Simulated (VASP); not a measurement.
# TiClO (Pmmn) in VASP: further runs

TiClO is run at these levels: PBEsol; tasks: single point.

All numbers are computed with VASP 6.6.1; they aren't measurements. Logs are shortened: lines on timing, memory, paths and dates and some standing lists are left out, and cuts for length are marked.

## Step 1: The cell of the first run

Symmetry: Pmmn, No. 59, orthorhombic system. The conventional cell has a = 3.424 Å, b = 3.840 Å, c = 8.136 Å, α = 90.00°, β = 90.00°, γ = 90.00°. Within 2.6 Å of Ti (site symmetry mm2) lie 4 O at 1.98 to 2.29 Å and 2 Cl at 2.35 Å. Within 3.5 Å of Cl (site symmetry mm2) lie 2 Ti at 2.35 Å and 5 O at 3.13 to 3.30 Å and 2 Cl at 3.42 Å. O (site symmetry mm2) has 4 Ti at 1.98 to 2.29 Å within 2.6 Å.

## Step 2: Single point, PBEsol

Input file INCAR:

```
PREC     = Accurate       # precision mode
ENCUT    = 520            # plane-wave cutoff, eV
EDIFF    = 1E-7           # SCF threshold, eV
ISMEAR   = -1             # smearing method
SIGMA    = 0.1            # smearing width, eV
LREAL    = False          # projectors in reciprocal space
LASPH    = True           # aspherical terms in the spheres
NELM     = 100            # most SCF steps
ALGO     = Normal         # electronic algorithm
ISIF     = 2              # what is computed and relaxed
LWAVE    = False          # write WAVECAR
LCHARG   = False          # write CHGCAR
GGA      = PS             # functional
NBANDS   = 34             # bands
```

Input file KPOINTS:

```
Automatic mesh
0
Gamma
  8 7 4
```

Input file POSCAR:

```
TiClO
1.0
    3.4244787849      0.0000000000      0.0000000000
    0.0000000000      3.8398741405      0.0000000000
    0.0000000000      0.0000000000      8.1356700127
Ti Cl O
2 2 2
Direct
    0.0000000000      0.5000000000      0.1220000000
    0.5000000000      0.0000000000      0.8780000000
    0.5000000000      0.5000000000      0.3200000000
    0.0000000000      0.0000000000      0.6800000000
    0.5000000000      0.5000000000      0.9350000000
    0.0000000000      0.0000000000      0.0650000000
```

Potentials or basis: VASP PAW PBE potentials, release 64 (Ti_sv, Cl, O).

Run with:

```bash
$ cat potpaw_PBE.64/Ti_sv/POTCAR potpaw_PBE.64/Cl/POTCAR potpaw_PBE.64/O/POTCAR > POTCAR
$ mpirun -np 1 vasp_std > vasp.out
```

OUTCAR:

```text
PREC = Accurate
   ENCUT = 520
   EDIFF = 1E-7
   ISMEAR = -1
   LREAL = False
   LASPH = True
   NELM = 100
   ISIF = 2
   GGA = PS

 ion  position               nearest neighbor table
   1  0.000  0.500  0.122-   6 1.98   6 1.98   5 2.29   5 2.29   3 2.35   3 2.35
   2  0.500  0.000  0.878-   5 1.98   5 1.98   6 2.29   6 2.29   4 2.35   4 2.35
   3  0.500  0.500  0.320-   1 2.35   1 2.35
   4  0.000  0.000  0.680-   2 2.35   2 2.35
   5  0.500  0.500  0.935-   2 1.98   2 1.98   1 2.29   1 2.29
   6  0.000  0.000  0.065-   1 1.98   1 1.98   2 2.29   2 2.29

  LATTYP: Found a simple orthorhombic cell.
 ALAT       =     3.4244787849
 B/A-ratio  =     1.1213017752
 C/A-ratio  =     2.3757396450

  Lattice vectors:

 A1 = (   3.4244787849,   0.0000000000,   0.0000000000)
 A2 = (   0.0000000000,   3.8398741405,   0.0000000000)
 A3 = (   0.0000000000,   0.0000000000,   8.1356700127)

Analysis of symmetry for initial positions (statically):
=====================================================================
 Subroutine PRICEL returns:
 Original cell was already a primitive cell.

 Routine SETGRP: Setting up the symmetry group for a
 simple orthorhombic supercell.

 Subroutine GETGRP returns: Found  8 space group operations
 (whereof  4 operations were pure point group operations)
 out of a pool of  8 trial point group operations.

The static configuration has the point symmetry C_2v.
 The point group associated with its full space group is D_2h.

Analysis of symmetry for dynamics (positions and initial velocities):
=====================================================================
 Subroutine PRICEL returns:
 Original cell was already a primitive cell.

 Routine SETGRP: Setting up the symmetry group for a
 simple orthorhombic supercell.

 Subroutine GETGRP returns: Found  8 space group operations
 (whereof  4 operations were pure point group operations)
 out of a pool of  8 trial point group operations.

The dynamic configuration has the point symmetry C_2v.
 The point group associated with its full space group is D_2h.

 Subroutine INISYM returns: Found  8 space group operations
 (whereof  4 operations are pure point group operations),
 and found     1 'primitive' translations

----------------------------------------------------------------------------------------

                                     Primitive cell

  volume of cell :     106.9805

  direct lattice vectors                    reciprocal lattice vectors
[... 94 lines left out ...]
   NELM   =    100;   NELMIN=  2; NELMDL= -5     # of ELM steps
   EDIFF  = 0.1E-06   stopping-criterion for ELM
   LREAL  =      F    real-space projection
   EDIFFG = 0.1E-05   stopping-criterion for IOM
   NSW    =      0    number of steps for IOM
   IBRION =     -1    ionic relax: 0-MD 1-quasi-New 2-CG
   NFREE  =      0    steps in history (QN), initial steepest desc. (CG)
   ISIF   =      2    stress and relaxation
   ISYM   =      2    0-nonsym 1-usesym 2-fastsym
   POTIM  = 0.5000    time-step for ionic-motion
   TEBEG  =    0.0;   TEEND  =   0.0 temperature during run
   PSTRESS=    0.0 pullay stress
   NELECT =      50.0000    total number of electrons
   NUPDOWN=      -1.0000    fix difference up-down
   EMIN   =  10.00;   EMAX   =-10.00  energy-range for DOS
   EFERMI =   0.00;   METHOD = LEGACY
   ISMEAR =    -1;   SIGMA  =   0.10  broadening in eV -4-tet -1-fermi 0-gaus
   EFERMI_NEDOS =   21; number of points for ismear=-14 and -15
   IALGO  =     38    algorithm
   IMIX   =      4    mixing-type and parameters
     AMIX     =   0.40;   BMIX     =  1.00
     AMIX_MAG =   1.60;   BMIX_MAG =  1.00
  volume/ion in A,a.u.               =      17.83       120.32
  Fermi-wavevector in a.u.,A,eV,Ry     =   1.270467  2.400834 21.960963  1.614085
  Thomas-Fermi vector in A             =   2.403452
   LORBIT       =      0    0 simple, 1 ext, 2 COOP (PROOUT), +10 PAW based schemes
   GGA     = PS    functional components
   LHFCALC =     F    Hartree Fock is set to
   AEXX    =    0.0000 exact exchange contribution
   IVDW    =     0    specifies the selected vdW correction
   LEPSILON=     F    determine dielectric tensor
   LRPA    =     F    only Hartree local field effects (RPA)
 non-spin polarized calculation
  energy-cutoff  :      520.00
  volume of cell :      106.98
 maximum number of plane-waves:      2922
 NGX is ok and might be reduce to    28
   NGX = 13   NGY = 15   NGZ = 31

 number of electron      50.0000006 magnetization

 Free energy of the ion-electron system (eV)
  ---------------------------------------------------
  ext. energy  EPLUGINS =         0.00000000
  ---------------------------------------------------
  free energy    TOTEN  =       -44.74597252 eV

  energy without entropy =      -44.55222042  energy(sigma->0) =      -44.64909647

 E-fermi :   4.9835     XC(G=0):  -9.5440

 val. band max:        4.9709539409   @ k =   0.0000   0.1429   0.0000
 cond. band min:       5.0008876079   @ k =   0.2500   0.1429   0.5000
 fundamental gap:      0.0299336670
 Fermi energy:         4.9834738422

 k-point     1 :       0.0000    0.0000    0.0000
  band No.  band energies     occupation
      1     -53.2900      2.00000
      2     -53.2649      2.00000
      3     -29.8248      2.00000
      4     -29.7418      2.00000
      5     -29.6355      2.00000
      6     -29.5830      2.00000
[... 877 lines left out ...]
     33       7.3555      0.00000
     34       7.5071      0.00000

 [... further k-points ...]
[... 5 lines left out ...]
  --------------------------------------------------------------------------------------
  -------------------------------------------------------------------------------------
  Total       -5.1776922     -4.5786231     -0.8274395      0.0000000      0.0000000      0.0000000
  in kB      -77.5428964    -68.5710315    -12.3920184      0.0000000      0.0000000      0.0000000
  external PRESSURE =     -52.8353154 kB  Pullay stress =       0.0000000 kB

 VOLUME and BASIS-vectors are now :
 -----------------------------------------------------------------------------
  energy-cutoff  :      520.00
  volume of cell :      106.98
      direct lattice vectors                 reciprocal lattice vectors
     3.424478785  0.000000000  0.000000000     0.292015242  0.000000000  0.000000000
     0.000000000  3.839874141  0.000000000     0.000000000  0.260425202  0.000000000
     0.000000000  0.000000000  8.135670013     0.000000000  0.000000000  0.122915506

 POSITION                                       TOTAL-FORCE (eV/Angst)
 -----------------------------------------------------------------------------------
      0.00000      1.91994      0.99255         0.000000      0.000000     -1.774594
      1.71224      0.00000      7.14312         0.000000      0.000000      1.774594
      1.71224      1.91994      2.60341         0.000000      0.000000      0.579106
      0.00000      0.00000      5.53226         0.000000      0.000000     -0.579106
      1.71224      1.91994      7.60685         0.000000      0.000000      0.290956
      0.00000      0.00000      0.52882         0.000000      0.000000     -0.290956
 -----------------------------------------------------------------------------------
    total drift:                                0.000000      0.000000      0.000000

  FREE ENERGIE OF THE ION-ELECTRON SYSTEM (eV)
  ---------------------------------------------------
  free  energy   TOTEN  =       -44.7459725178 eV

  energy  without entropy=      -44.5522204228  energy(sigma->0) =      -44.64909647
```

stdout:

```text
POSCAR found type information on POSCAR TiClO
 POSCAR found :  3 types and       6 ions
 scaLAPACK will be used
 -----------------------------------------------------------------------------
|                                                                             |
|                                                                             |
|     You enforced a specific xc type in the INCAR file but a different       |
|     I HOPE YOU KNOW WHAT YOU ARE DOING!                                     |
|                                                                             |
 -----------------------------------------------------------------------------

 LDA part: xc-table for (Slater+PW92), standard interpolation
 POSCAR, INCAR and KPOINTS ok, starting setup
 FFT: planning ... GRIDC
 FFT: planning ... GRID_SOFT
 FFT: planning ... GRID
 WAVECAR not read
 entering main loop
```

It took 3.7 min on 1 thread of Intel Xeon Platinum 8488C (Sapphire Rapids), shared host; peak memory 0.33 GiB.

What came out:

```yaml
Free_energy: -44.7460 eV
Pressure: -5.3 GPa
Largest_force: 1.775 eV/Å
Band_gap_on_the_k_mesh: zero (bands 25 and 26 overlap by 0.68 eV)
```

Forces in eV/Å, atoms in the order of the input:
```
Ti   0.000  0.000 -1.775
Ti   0.000  0.000  1.775
Cl   0.000  0.000  0.579
Cl   0.000  0.000 -0.579
O    0.000  0.000  0.291
O    0.000  0.000 -0.291
```

Levels at points of the mesh, in eV from the Fermi level:
```
           k point  band 22  band 23  band 24  band 25  band 26  band 27
(0.00, 0.00, 0.00)    -4.24    -4.06    -3.67    -0.51    -0.34    -0.09
(0.50, 0.00, 0.00)    -4.30    -4.12    -4.12     0.08     0.08     0.63
(0.00, 0.00, 0.50)    -4.29    -4.25    -3.70    -0.48    -0.34    -0.11
(0.50, 0.00, 0.50)    -4.35    -4.12    -4.12     0.09     0.09     0.64
```

Caveat: the cell stands under tension; the PAW data sets were made with another functional, which shifts forces and pressure a little; this functional lacks dispersion, which binds the layers, so the pressure and a relaxed spacing across them are unreliable; semilocal functionals often make such compounds metallic where correlation or magnetic order opens a gap, which also shifts bond lengths.

## Step 3: Single point, PBEsol

This run uses another cell than the first one, of 18.17 Å³/atom.

Input file INCAR:

```
PREC = Accurate
ENCUT = 520
EDIFF = 1E-6
ISMEAR = -1
SIGMA = 0.1
LREAL = False
LASPH = True
NELM = 80
ALGO = Normal
ISIF = 2
LWAVE = False
LCHARG = False
GGA = PS
NBANDS = 34
```

KPOINTS is that of step 2.

Changes to POSCAR since step 2:

```diff
@@ -2,5 +2,5 @@
 1.0
-    3.4244787849      0.0000000000      0.0000000000
-    0.0000000000      3.8398741405      0.0000000000
-    0.0000000000      0.0000000000      8.1356700127
+    3.4462913398      0.0000000000      0.0000000000
+    0.0000000000      3.8643325970      0.0000000000
+    0.0000000000      0.0000000000      8.1874909641
 Ti Cl O
```

Potentials or basis: VASP PAW PBE potentials, release 64 (Ti_sv, Cl, O).

Run with:

```bash
$ cat potpaw_PBE.64/Ti_sv/POTCAR potpaw_PBE.64/Cl/POTCAR potpaw_PBE.64/O/POTCAR > POTCAR
$ mpirun -np 1 vasp_std > vasp.out
```

It took 2.8 min on 1 thread of Intel Xeon Platinum 8488C (Sapphire Rapids), shared host; peak memory 0.33 GiB.

The run converged. Its results:

| Item | Value |
| --- | --- |
| Free energy | -44.6691 eV |
| Pressure | -6.9 GPa |
| Largest force | 1.760 eV/Å |
| Band gap on the k mesh | zero (bands 25 and 26 overlap by 0.67 eV) |

Forces on the atoms (eV/Å):
```
Ti   0.000  0.000 -1.760
Ti   0.000  0.000  1.760
Cl   0.000  0.000  0.378
Cl   0.000  0.000 -0.378
O    0.000  0.000  0.300
O    0.000  0.000 -0.300
```

Stress tensor (GPa, compression positive):
```
-9.09  0.00  0.00
 0.00 -8.82  0.00
 0.00  0.00 -2.76
```

Levels at points of the mesh, in eV from the Fermi level:
| k point | band 22 | band 23 | band 24 | band 25 | band 26 | band 27 |
| --- | --- | --- | --- | --- | --- | --- |
| (0.00, 0.00, 0.00) | -4.19 | -4.00 | -3.61 | -0.49 | -0.33 | -0.08 |
| (0.50, 0.00, 0.00) | -4.22 | -4.06 | -4.06 | 0.08 | 0.08 | 0.61 |
| (0.00, 0.00, 0.50) | -4.23 | -4.21 | -3.63 | -0.46 | -0.33 | -0.10 |
| (0.50, 0.00, 0.50) | -4.27 | -4.06 | -4.06 | 0.09 | 0.09 | 0.62 |

Caveat: the cell stands under tension; the PAW data sets were made with another functional, which shifts forces and pressure a little; this functional lacks dispersion, which binds the layers, so the pressure and a relaxed spacing across them are unreliable; semilocal functionals often make such compounds metallic where correlation or magnetic order opens a gap, which also shifts bond lengths.

[end of part 1 of 2]
